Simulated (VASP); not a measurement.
# Shielding tensors and field gradients of SrCl2, part 2 of 3

Aim: NMR shielding tensors and field gradients of SrCl2. The cell is of the fluorite type, one of the forms listed for this formula. The start is a cell from a database of measured crystal structures.

VASP 6.6.1, plane waves and PAW; the level of theory is named at each step.

So far. Step 2 (Ground state): The cell has a gap of 5.41 eV on this mesh. Spin-orbit coupling is left out, which can shift or reorder these edges.

## 3. Shielding tensors

This step: chemical shifts by linear response (GIPAW), PBE; plane waves and PAW (Sr_sv, Cl) (VASP 6.6.1).

LCHIMAG computes the induced currents by linear response. It needs tightly converged orbitals and a cutoff well above the default; LEFG adds the field gradients at no cost.

Input file INCAR:

```
SYSTEM = SrCl2
PREC = Accurate
ENCUT = 370
EDIFF = 1E-09
NELM = 100
ISMEAR = 0
SIGMA = 0.01
LREAL = .FALSE.
ALGO = Normal
GGA = PE
NBANDS = 18
LWAVE = .FALSE.
LCHARG = .FALSE.
KPAR = 4
LCHIMAG = .TRUE.
LEFG = .TRUE.
DQ = 0.001
ICHIBARE = 1
LNMR_SYM_RED = .TRUE.
```

Input file POSCAR:

```
SrCl2
1.0
    0.0000000000      3.4883500000      3.4883500000
    3.4883500000      0.0000000000      3.4883500000
    3.4883500000      3.4883500000      0.0000000000
Sr Cl
1 2
Direct
    0.0000000000      0.0000000000      0.0000000000
    0.7500000000      0.7500000000      0.7500000000
    0.2500000000      0.2500000000      0.2500000000
```

Input file KPOINTS:

```
Automatic mesh
0
Gamma
6 6 6
0 0 0
```

PAW data sets: Sr_sv and Cl (PBE family, release 64).

The run is started by

```sh
$ mpirun -np 4 vasp_std
```

Output:

```text
[... set-up lines as in an earlier step ...]
 entering main loop
       N       E                     dE             d eps       ncg     rms          rms(c)
DAV:   1     0.121349912320E+03    0.12135E+03   -0.94228E+03   576   0.911E+02
DAV:   2    -0.545499058232E+01   -0.12680E+03   -0.12356E+03   762   0.204E+02
DAV:   3    -0.128702958561E+02   -0.74153E+01   -0.73985E+01   770   0.509E+01
DAV:   4    -0.130562836030E+02   -0.18599E+00   -0.18581E+00   966   0.720E+00
DAV:   5    -0.130586653951E+02   -0.23818E-02   -0.23813E-02   804   0.767E-01    0.130E+01
DAV:   6    -0.127623131966E+02    0.29635E+00   -0.65231E-01   702   0.451E+00    0.840E+00
DAV:   7    -0.127713859879E+02   -0.90728E-02   -0.38426E-01   798   0.368E+00    0.205E+00
DAV:   8    -0.127768157667E+02   -0.54298E-02   -0.58858E-02   704   0.131E+00    0.351E-01
DAV:   9    -0.127782006459E+02   -0.13849E-02   -0.23304E-03   808   0.287E-01    0.124E-01
DAV:  10    -0.127794016038E+02   -0.12010E-02   -0.88618E-04   638   0.171E-01    0.320E-02
DAV:  11    -0.127795223068E+02   -0.12070E-03   -0.97603E-05   760   0.543E-02    0.398E-02
DAV:  12    -0.127795378387E+02   -0.15532E-04   -0.16161E-05   670   0.207E-02    0.414E-03
DAV:  13    -0.127795401762E+02   -0.23375E-05   -0.31202E-06   760   0.942E-03    0.355E-03
DAV:  14    -0.127795400578E+02    0.11846E-06   -0.54192E-07   662   0.437E-03    0.207E-03
DAV:  15    -0.127795401060E+02   -0.48251E-07   -0.14849E-08   868   0.812E-04    0.746E-04
DAV:  16    -0.127795401419E+02   -0.35896E-07   -0.23031E-09   646   0.349E-04    0.998E-05
DAV:  17    -0.127795401565E+02   -0.14548E-07   -0.47804E-10   584   0.139E-04    0.936E-05
DAV:  18    -0.127795401543E+02    0.22221E-08   -0.68173E-11   410   0.480E-05    0.137E-05
DAV:  19    -0.127795401537E+02    0.54820E-09   -0.56421E-12   390   0.212E-05
ion   1
     0.0000000    -0.0000000    -0.0000000    -0.0000000     0.0000000    -0.0000000
     0.0000516    -0.0000000    -0.0000000    -0.0000000     0.0000000    -0.0000000
     0.0000711    -0.0000000    -0.0000000    -0.0000000     0.0000000    -0.0000000
     0.0000979    -0.0000000    -0.0000000    -0.0000000     0.0000000    -0.0000000
     0.0001348    -0.0000000    -0.0000000    -0.0000000     0.0000000    -0.0000000

     0.0000000    -0.0000000    -0.0000000    -0.0000000     0.0000000    -0.0000000
     0.0000516    -0.0000000    -0.0000000    -0.0000000     0.0000000    -0.0000000
     0.0000711    -0.0000000    -0.0000000    -0.0000000     0.0000000    -0.0000000
     0.0000979    -0.0000000    -0.0000000    -0.0000000     0.0000000    -0.0000000
     0.0001348    -0.0000000    -0.0000000    -0.0000000     0.0000000    -0.0000000

ion   2
     0.0000000     0.0000000     0.0000000     0.0000000    -0.0000000     0.0000000
     0.0000382     0.0000000     0.0000000     0.0000000    -0.0000000     0.0000000
     0.0000526     0.0000000     0.0000000     0.0000000    -0.0000000     0.0000000
     0.0000724     0.0000000     0.0000000     0.0000000    -0.0000000     0.0000000
     0.0000997     0.0000000     0.0000000     0.0000000    -0.0000000     0.0000000

     0.0000000     0.0000000     0.0000000     0.0000000    -0.0000000     0.0000000
     0.0000382     0.0000000     0.0000000     0.0000000    -0.0000000     0.0000000
     0.0000526     0.0000000     0.0000000     0.0000000    -0.0000000     0.0000000
     0.0000724     0.0000000     0.0000000     0.0000000    -0.0000000     0.0000000
     0.0000997     0.0000000     0.0000000     0.0000000    -0.0000000     0.0000000

ion   3
     0.0000000    -0.0000000     0.0000000    -0.0000000    -0.0000000    -0.0000000
     0.0000382    -0.0000000     0.0000000    -0.0000000    -0.0000000    -0.0000000
     0.0000526    -0.0000000     0.0000000    -0.0000000    -0.0000000    -0.0000000
     0.0000724    -0.0000000     0.0000000    -0.0000000    -0.0000000    -0.0000000
     0.0000997    -0.0000000     0.0000000    -0.0000000    -0.0000000    -0.0000000

     0.0000000    -0.0000000     0.0000000    -0.0000000    -0.0000000    -0.0000000
     0.0000382    -0.0000000     0.0000000    -0.0000000    -0.0000000    -0.0000000
     0.0000526    -0.0000000     0.0000000    -0.0000000    -0.0000000    -0.0000000
     0.0000724    -0.0000000     0.0000000    -0.0000000    -0.0000000    -0.0000000
     0.0000997    -0.0000000     0.0000000    -0.0000000    -0.0000000    -0.0000000

   1 F= -.12779540E+02 E0= -.12779540E+02  d E =-.299245E-31
DAV:   1    -0.218242764729E+03   -0.21824E+03    0.00000E+00     0   0.000E+00
DAV:   2    -0.218242764729E+03    0.00000E+00    0.00000E+00     0   0.000E+00
BDIR= 1  IDIR= 2  IQ= -1
DAV:   1    -0.436480194312E+03   -0.43648E+03   -0.20450E-02   690   0.816E-01
DAV:   2    -0.436480351582E+03   -0.15727E-03   -0.15727E-03   730   0.236E-01
DAV:   3    -0.436480356734E+03   -0.51526E-05   -0.51526E-05   944   0.301E-02
DAV:   4    -0.436480356760E+03   -0.25163E-07   -0.25190E-07   772   0.248E-03
DAV:   5    -0.436480356760E+03   -0.65063E-09   -0.49543E-09   848   0.219E-04
       N       E                     dE             d eps       ncg     rms
RMM:   1    -0.823400731673E+02   -0.82340E+02   -0.14765E+02   976   0.522E+01
RMM:   2    -0.848688146527E+02   -0.25287E+01   -0.71394E+00  1162   0.943E+00
RMM:   3    -0.850094083502E+02   -0.14059E+00   -0.35485E-01  1152   0.173E+00
RMM:   4    -0.850169190670E+02   -0.75107E-02   -0.18384E-02  1160   0.368E-01
RMM:   5    -0.850173077073E+02   -0.38864E-03   -0.11994E-03  1205   0.914E-02
RMM:   6    -0.850173360180E+02   -0.28311E-04   -0.88027E-05  1191   0.218E-02
RMM:   7    -0.850173381343E+02   -0.21163E-05   -0.57338E-06  1199   0.559E-03
RMM:   8    -0.850173382796E+02   -0.14527E-06   -0.46713E-07  1081   0.137E-03
RMM:   9    -0.850173382892E+02   -0.96266E-08   -0.25154E-08   848   0.352E-04
RMM:  10    -0.850173382899E+02   -0.65853E-09   -0.22584E-09   712   0.108E-04
BDIR= 1  IDIR= 2  IQ=  0
DAV:   1    -0.436485534014E+03   -0.43649E+03   -0.38890E-12   400   0.111E-05
DAV:   2    -0.436485534014E+03   -0.11312E-10   -0.80117E-12   364   0.606E-06
       N       E                     dE             d eps       ncg     rms
RMM:   1    -0.823394685688E+02   -0.82339E+02   -0.14765E+02   976   0.522E+01
RMM:   2    -0.848702438767E+02   -0.25308E+01   -0.71512E+00  1162   0.943E+00
RMM:   3    -0.850109495706E+02   -0.14071E+00   -0.35582E-01  1145   0.173E+00
RMM:   4    -0.850184792187E+02   -0.75296E-02   -0.18428E-02  1148   0.368E-01
RMM:   5    -0.850188676510E+02   -0.38843E-03   -0.11982E-03  1184   0.913E-02
RMM:   6    -0.850188958640E+02   -0.28213E-04   -0.87837E-05  1165   0.215E-02
[...]
RLQ:   7    -0.205551391380E+00   -0.22419E-08   -0.61891E-09   774   0.187E-04
RLQ:   8    -0.205551391555E+00   -0.17514E-09   -0.48386E-10   587   0.722E-05
BDIR= 3  IDIR= 1  IQ= -1
DAV:   1    -0.436490453758E+03   -0.43649E+03   -0.21588E-02   666   0.818E-01
DAV:   2    -0.436490623835E+03   -0.17008E-03   -0.17008E-03   738   0.245E-01
DAV:   3    -0.436490630070E+03   -0.62349E-05   -0.62349E-05   914   0.338E-02
DAV:   4    -0.436490630103E+03   -0.32850E-07   -0.32851E-07   784   0.289E-03
DAV:   5    -0.436490630103E+03   -0.71697E-09   -0.67288E-09   870   0.263E-04
       N       E                     dE             d eps       ncg     rms
RMM:   1    -0.799912721233E+02   -0.79991E+02   -0.13187E+02  1001   0.513E+01
RMM:   2    -0.825124641443E+02   -0.25212E+01   -0.79757E+00  1179   0.953E+00
RMM:   3    -0.826650880760E+02   -0.15262E+00   -0.43475E-01  1168   0.197E+00
RMM:   4    -0.826744316449E+02   -0.93436E-02   -0.23887E-02  1168   0.426E-01
RMM:   5    -0.826749343771E+02   -0.50273E-03   -0.15654E-03  1224   0.109E-01
RMM:   6    -0.826749731438E+02   -0.38767E-04   -0.11060E-04  1194   0.256E-02
RMM:   7    -0.826749754713E+02   -0.23275E-05   -0.66284E-06  1216   0.640E-03
RMM:   8    -0.826749756450E+02   -0.17372E-06   -0.53574E-07  1096   0.161E-03
RMM:   9    -0.826749756562E+02   -0.11206E-07   -0.31278E-08   895   0.387E-04
RMM:  10    -0.826749756570E+02   -0.79181E-09   -0.21872E-09   727   0.114E-04
BDIR= 3  IDIR= 1  IQ=  0
DAV:   1    -0.436485534014E+03   -0.43649E+03   -0.41426E-12   400   0.111E-05
DAV:   2    -0.436485534014E+03    0.91063E-10   -0.50467E-12   364   0.606E-06
       N       E                     dE             d eps       ncg     rms
RMM:   1    -0.799912205791E+02   -0.79991E+02   -0.13190E+02  1001   0.513E+01
RMM:   2    -0.825145799116E+02   -0.25234E+01   -0.79890E+00  1179   0.953E+00
RMM:   3    -0.826673114553E+02   -0.15273E+00   -0.43531E-01  1158   0.197E+00
RMM:   4    -0.826766629400E+02   -0.93515E-02   -0.23918E-02  1156   0.426E-01
RMM:   5    -0.826771659744E+02   -0.50303E-03   -0.15681E-03  1200   0.108E-01
RMM:   6    -0.826772047539E+02   -0.38779E-04   -0.11066E-04  1172   0.255E-02
RMM:   7    -0.826772070644E+02   -0.23105E-05   -0.65517E-06  1181   0.633E-03
RMM:   8    -0.826772072365E+02   -0.17212E-06   -0.52632E-07  1046   0.159E-03
RMM:   9    -0.826772072476E+02   -0.11105E-07   -0.30859E-08   859   0.385E-04
RMM:  10    -0.826772072484E+02   -0.78967E-09   -0.21788E-09   710   0.115E-04
BDIR= 3  IDIR= 1  IQ=  1
DAV:   1    -0.436480332012E+03   -0.43648E+03   -0.21643E-02   690   0.818E-01
DAV:   2    -0.436480498819E+03   -0.16681E-03   -0.16681E-03   714   0.242E-01
DAV:   3    -0.436480505221E+03   -0.64016E-05   -0.64016E-05   930   0.346E-02
DAV:   4    -0.436480505253E+03   -0.32464E-07   -0.32525E-07   762   0.284E-03
DAV:   5    -0.436480505254E+03   -0.79928E-09   -0.66614E-09   878   0.261E-04
       N       E                     dE             d eps       ncg     rms
RMM:   1    -0.799902874930E+02   -0.79990E+02   -0.13192E+02  1001   0.513E+01
RMM:   2    -0.825156649840E+02   -0.25254E+01   -0.80014E+00  1179   0.954E+00
RMM:   3    -0.826685060792E+02   -0.15284E+00   -0.43582E-01  1169   0.197E+00
RMM:   4    -0.826778653763E+02   -0.93593E-02   -0.23948E-02  1169   0.426E-01
RMM:   5    -0.826783693055E+02   -0.50393E-03   -0.15751E-03  1225   0.109E-01
RMM:   6    -0.826784078527E+02   -0.38547E-04   -0.10971E-04  1194   0.255E-02
RMM:   7    -0.826784101652E+02   -0.23126E-05   -0.66432E-06  1216   0.638E-03
RMM:   8    -0.826784103401E+02   -0.17485E-06   -0.53858E-07  1095   0.161E-03
RMM:   9    -0.826784103514E+02   -0.11277E-07   -0.31778E-08   891   0.390E-04
RMM:  10    -0.826784103522E+02   -0.81241E-09   -0.23354E-09   731   0.117E-04
BDIR= 3  IDIR= 2  IQ= -1
DAV:   1    -0.436480194312E+03   -0.43648E+03   -0.20450E-02   690   0.816E-01
DAV:   2    -0.436480351582E+03   -0.15727E-03   -0.15727E-03   730   0.236E-01
DAV:   3    -0.436480356735E+03   -0.51526E-05   -0.51526E-05   944   0.301E-02
DAV:   4    -0.436480356760E+03   -0.25089E-07   -0.25189E-07   772   0.248E-03
DAV:   5    -0.436480356760E+03   -0.58532E-09   -0.49506E-09   848   0.219E-04
       N       E                     dE             d eps       ncg     rms
RMM:   1    -0.822719185671E+02   -0.82272E+02   -0.14555E+02   993   0.519E+01
RMM:   2    -0.849860695970E+02   -0.27142E+01   -0.85012E+00  1167   0.977E+00
RMM:   3    -0.851465460252E+02   -0.16048E+00   -0.45871E-01  1155   0.198E+00
RMM:   4    -0.851563442602E+02   -0.97982E-02   -0.25694E-02  1162   0.434E-01
RMM:   5    -0.851568819844E+02   -0.53772E-03   -0.16874E-03  1212   0.110E-01
RMM:   6    -0.851569236828E+02   -0.41698E-04   -0.12031E-04  1187   0.263E-02
RMM:   7    -0.851569262069E+02   -0.25241E-05   -0.71443E-06  1195   0.654E-03
RMM:   8    -0.851569263967E+02   -0.18979E-06   -0.61789E-07  1076   0.167E-03
RMM:   9    -0.851569264085E+02   -0.11821E-07   -0.32057E-08   864   0.391E-04
RMM:  10    -0.851569264093E+02   -0.77804E-09   -0.24417E-09   728   0.118E-04
BDIR= 3  IDIR= 2  IQ=  0
DAV:   1    -0.436485534014E+03   -0.43649E+03   -0.35205E-12   400   0.111E-05
DAV:   2    -0.436485534014E+03    0.32628E-10   -0.49198E-12   364   0.606E-06
       N       E                     dE             d eps       ncg     rms
RMM:   1    -0.822736622538E+02   -0.82274E+02   -0.14552E+02   993   0.519E+01
RMM:   2    -0.849850169498E+02   -0.27114E+01   -0.84831E+00  1167   0.977E+00
RMM:   3    -0.851453068286E+02   -0.16029E+00   -0.45772E-01  1146   0.198E+00
RMM:   4    -0.851550861392E+02   -0.97793E-02   -0.25624E-02  1148   0.433E-01
RMM:   5    -0.851556227340E+02   -0.53659E-03   -0.16813E-03  1186   0.110E-01
RMM:   6    -0.851556646715E+02   -0.41938E-04   -0.12107E-04  1165   0.263E-02
RMM:   7    -0.851556672095E+02   -0.25380E-05   -0.71849E-06  1166   0.653E-03
RMM:   8    -0.851556673913E+02   -0.18178E-06   -0.58650E-07  1030   0.163E-03
RMM:   9    -0.851556674027E+02   -0.11423E-07   -0.31150E-08   830   0.388E-04
RMM:  10    -0.851556674035E+02   -0.76878E-09   -0.23112E-09   702   0.116E-04
BDIR= 3  IDIR= 2  IQ=  1
DAV:   1    -0.436490421384E+03   -0.43649E+03   -0.20411E-02   674   0.816E-01
DAV:   2    -0.436490580101E+03   -0.15872E-03   -0.15872E-03   746   0.239E-01
DAV:   3    -0.436490585172E+03   -0.50708E-05   -0.50706E-05   936   0.298E-02
DAV:   4    -0.436490585197E+03   -0.25154E-07   -0.25304E-07   778   0.251E-03
DAV:   5    -0.436490585198E+03   -0.56838E-09   -0.50645E-09   856   0.223E-04
       N       E                     dE             d eps       ncg     rms
RMM:   1    -0.822742560194E+02   -0.82274E+02   -0.14550E+02   992   0.519E+01
RMM:   2    -0.849829484982E+02   -0.27087E+01   -0.84657E+00  1167   0.977E+00
RMM:   3    -0.851430606483E+02   -0.16011E+00   -0.45678E-01  1155   0.198E+00
RMM:   4    -0.851528230170E+02   -0.97624E-02   -0.25561E-02  1162   0.433E-01
RMM:   5    -0.851533591305E+02   -0.53611E-03   -0.16801E-03  1210   0.110E-01
RMM:   6    -0.851534010930E+02   -0.41963E-04   -0.12103E-04  1186   0.265E-02
RMM:   7    -0.851534036485E+02   -0.25555E-05   -0.72725E-06  1195   0.658E-03
RMM:   8    -0.851534038316E+02   -0.18304E-06   -0.59179E-07  1075   0.164E-03
RMM:   9    -0.851534038428E+02   -0.11269E-07   -0.30897E-08   869   0.385E-04
RMM:  10    -0.851534038436E+02   -0.74851E-09   -0.22900E-09   723   0.116E-04
       N       E                     dE             d eps       ncg     rms
RLQ:   1    -0.199472921925E+00   -0.19947E+00   -0.19557E-01   929   0.218E+00
RLQ:   2    -0.201479063544E+00   -0.20061E-02   -0.41256E-03  1019   0.284E-01
RLQ:   3    -0.201550147161E+00   -0.71084E-04   -0.17521E-04  1030   0.470E-02
RLQ:   4    -0.201554478602E+00   -0.43314E-05   -0.10719E-05  1027   0.918E-03
RLQ:   5    -0.201554751850E+00   -0.27325E-06   -0.69845E-07   981   0.215E-03
RLQ:   6    -0.201554767328E+00   -0.15478E-07   -0.38491E-08   865   0.482E-04
RLQ:   7    -0.201554768489E+00   -0.11611E-08   -0.28354E-09   687   0.132E-04
RLQ:   8    -0.201554768550E+00   -0.60494E-10   -0.11320E-10   514   0.558E-05
```

The job ended after 1.7 min (4 MPI ranks of AMD EPYC 9R14 (Zen 4), shared host; peak memory 0.91 GiB).

OUTCAR, selected parts (step 3):

```text
The static configuration has the point symmetry O_h .

 Found     16 irreducible k-points:

   k-points           NKPTS =     16   k-points in BZ     NKDIM =     16   number of bands    NBANDS=     18

   ENCUT  =  370.0 eV  27.19 Ry    5.21 a.u.   7.74  7.74  7.74*2*pi/ulx,y,z

   NELECT =      24.0000    total number of electrons

  Total        0.5829877      0.5829877      0.5829877      0.0000000      0.0000000      0.0000000
  in kB       11.0022066     11.0022066     11.0022066      0.0000000      0.0000000      0.0000000
  external PRESSURE =      11.0022066 kB  Pullay stress =       0.0000000 kB

  energy-cutoff  :      370.00
  volume of cell :       84.90
      direct lattice vectors                 reciprocal lattice vectors
     0.000000000  3.488350000  3.488350000    -0.143334241  0.143334241  0.143334241
     3.488350000  0.000000000  3.488350000     0.143334241 -0.143334241  0.143334241
     3.488350000  3.488350000  0.000000000     0.143334241  0.143334241 -0.143334241

 POSITION                                       TOTAL-FORCE (eV/Angst)
 -----------------------------------------------------------------------------------
      0.00000      0.00000      0.00000        -0.000000     -0.000000      0.000000
      5.23252      5.23252      5.23252        -0.000000     -0.000000     -0.000000
      1.74418      1.74418      1.74418         0.000000      0.000000      0.000000
 -----------------------------------------------------------------------------------
    total drift:                                0.000000     -0.000000      0.000000

 Electric field gradients after diagonalization (V/A^2)
 (convention: |V_zz| > |V_xx| > |V_yy|)
----------------------------------------------------------------------
 ion       V_xx      V_yy      V_zz     asymmetry (V_yy - V_xx)/ V_zz
----------------------------------------------------------------------
   1       0.000     0.000    -0.000       0.000
   2       0.000     0.000    -0.001       0.000
   3       0.000     0.000    -0.001       0.000
----------------------------------------------------------------------

  ORBITAL MAGNETIC SUSCEPTIBILITY, excluding core contribution
 -------------------------------------------------------------
  Approximate magnetic susceptibility, pGv (10^-6 cm^3/mole)
     1        -59.353478          0.000000          0.000000
     2          0.000000        -59.353478         -0.000000
     3          0.000000          0.000000        -59.353478
 -------------------------------------------------------------
  Approximate magnetic susceptibility, vGv (10^-6 cm^3/mole)
     1        -51.627666          0.000000         -0.000000
     2          0.000000        -51.627666          0.000000
     3          0.000000          0.000000        -51.627666

  CSA tensor (J. Mason, Solid State Nucl. Magn. Reson. 2, 285 (1993))
  for chemical shielding  (including the isotropic core contribution)

  BDIR labels direction of applied magnetic field (i.e. B0)
  For BDIR==1, B0 along x-axis, etc.
  Induced field listed along cartesian directions for each BDIR
 ------------------------------------------------------------------------------------------
                 EXCLUDING G=0 CONTRIBUTION              INCLUDING G=0 CONTRIBUTION
 ------------------------------------------------------------------------------------------
  ion  BDIR            X           Y           Z                X           Y           Z
          (   iso_shield        span        skew ) (   iso_shield        span        skew )
 ------------------------------------------------------------------------------------------
    1     1    2934.7001     -0.0000     -0.0000        2945.5927     -0.0000     -0.0000
          2      -0.0000   2934.7001     -0.0000          -0.0000   2945.5927     -0.0000
          3      -0.0000      0.0000   2934.7001          -0.0000      0.0000   2945.5927
          (    2934.7001      0.0000      0.0000 ) (    2945.5927      0.0000      0.0000 )

    2     1     741.9896     -0.0000      0.0000         752.8823     -0.0000      0.0000
          2       0.0000    741.9896      0.0000           0.0000    752.8823      0.0000
          3       0.0000     -0.0000    741.9896           0.0000     -0.0000    752.8823
          (     741.9896      0.0000      0.0000 ) (     752.8823      0.0000      0.0000 )

    3     1     741.9896      0.0000     -0.0000         752.8823      0.0000     -0.0000
          2       0.0000    741.9896      0.0000          -0.0000    752.8823      0.0000
          3       0.0000      0.0000    741.9896           0.0000      0.0000    752.8823
          (     741.9896      0.0000      0.0000 ) (     752.8823      0.0000      0.0000 )
 ------------------------------------------------------------------------------------------

[... 4 parts as in an earlier step ...]

[... 2 further parts left out ...]
```

Numbers from this step:

* Fermi energy: 0.2335 eV
* pressure: 1.100 GPa
* gap on the k-mesh: 5.334 eV
* least direct gap on the k-mesh: 5.504 eV

Valence and core; the G = 0 term is that of a spherical sample. NMR shielding, by row:

```
atom  isotropic shielding (ppm)  span (ppm)  skew  isotropic shielding without the G = 0 term (ppm)
 Sr1                       2946           0     -                                              2935
 Cl2                      752.9           0     -                                               742
 Cl3                      752.9           0     -                                               742
```

Electric field gradients, by row:

```
atom  Vxx (V/Å²)  Vyy (V/Å²)  Vzz (V/Å²)  asymmetry
 Sr1           0           0           0          -
 Cl2           0           0      -0.001          -
 Cl3           0           0      -0.001          -
```

(Continued in part 3 of 3.)

[Lines on the potential files, build, host, timing and source positions are cut from VASP's logs without a mark.]

[Logs are printed without paths, hosts, clocks, repeated set-up lines and the standing remarks that a program may print on its own settings, such as how far it seeks lower states.]

[Hosts, paths, dates, database ids (printed as entryN), source tags and the programs' standing remarks are cut or masked in the printed files.]
